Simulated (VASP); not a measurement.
## KCl (Sylvite): energy at zero smearing against volume scale, fitted and tested on a withheld row

System: KCl (Sylvite), 1 K and 1 Cl in the cell, space group Fm-3m. From the study “KCl (Sylvite): heat capacity and expansion from phonons”.

Method: PBEsol; plane waves and PAW (K_sv, Cl) (VASP 6.6.1). Settings shared by all rows: PAW datasets (K_sv, Cl), PAW release PBE 64, 9×9×9 k-mesh, ENCUT 400 eV, ISMEAR 0, SIGMA 0.05 eV. Phonon-phonon terms beyond the change with volume are left out, and the supercell is small, so the curves are least sure at high temperature.

Results; the value marked ? is withheld:

| volume scale | energy at zero smearing (eV) |
| --- | --- |
| 0.98 | -7.02219 |
| 1 | -7.02393 |
| 1.02 | -7.02285 |
| 1.04 | -7.01926 |
| 1.06 | ? |
| 1.08 | -7.00564 |

**Question.** What energy at zero smearing should the row at volume scale = 1.06 hold? Fit a suitable law to the other rows.

**Law.** Energy against volume follows the Birch–Murnaghan form, which is a polynomial in the Eulerian strain: second order (which fixes B′ at 4), a parabola in t = (V/1.04)^(−2/3) − 1. In symbols, E = c0 + c1 t + c2 t², with energy at zero smearing in eV.

**Fit.** Least squares on 5 rows gives c0 = -7.01929, c1 = -0.367901 and c2 = 7.3179.

| volume scale | t | computed | fit | computed − fit |
| --- | --- | --- | --- | --- |
| 0.98 | 0.040411 | -7.02219 | -7.022207 | 0.000017 |
| 1 | 0.026492 | -7.02393 | -7.023901 | -0.000029 |
| 1.02 | 0.01303 | -7.02285 | -7.022841 | -0.000009 |
| 1.04 | 0 | -7.01926 | -7.019290 | 0.000030 |
| 1.08 | -0.024846 | -7.00564 | -7.005631 | -0.000009 |

The slope vanishes at t = 0.02514, so the minimum lies at V = 1.04 × (1 + t)^(−3/2) = 1.002.

**Prediction.** At volume scale = 1.06, t = -0.012619, so the law predicts -7.013482 eV. The computed value is -7.01344 eV, 0.000042 above the prediction. The row lies between fitted rows, so this is an interpolation. The miss is 2 times the rms residual of the fit, 0.000021.

Measured cost of this study's runs, whether or not they are used above (VASP, cell relaxation, PBEsol, KCl, 2 atoms, k-mesh 9×9×9, cutoff 400 eV): 6 runs, 3.2 to 4.2 s each, on 12 MPI ranks of Intel Xeon 6975P-C (Granite Rapids), shared host.

[Hosts, paths, dates, database ids (printed as entryN), source tags and the programs' standing remarks are cut or masked in the printed files.]

[In band tables of VASP the shares of atoms and orbitals are scaled to a sum of 1 inside the atoms' spheres.]
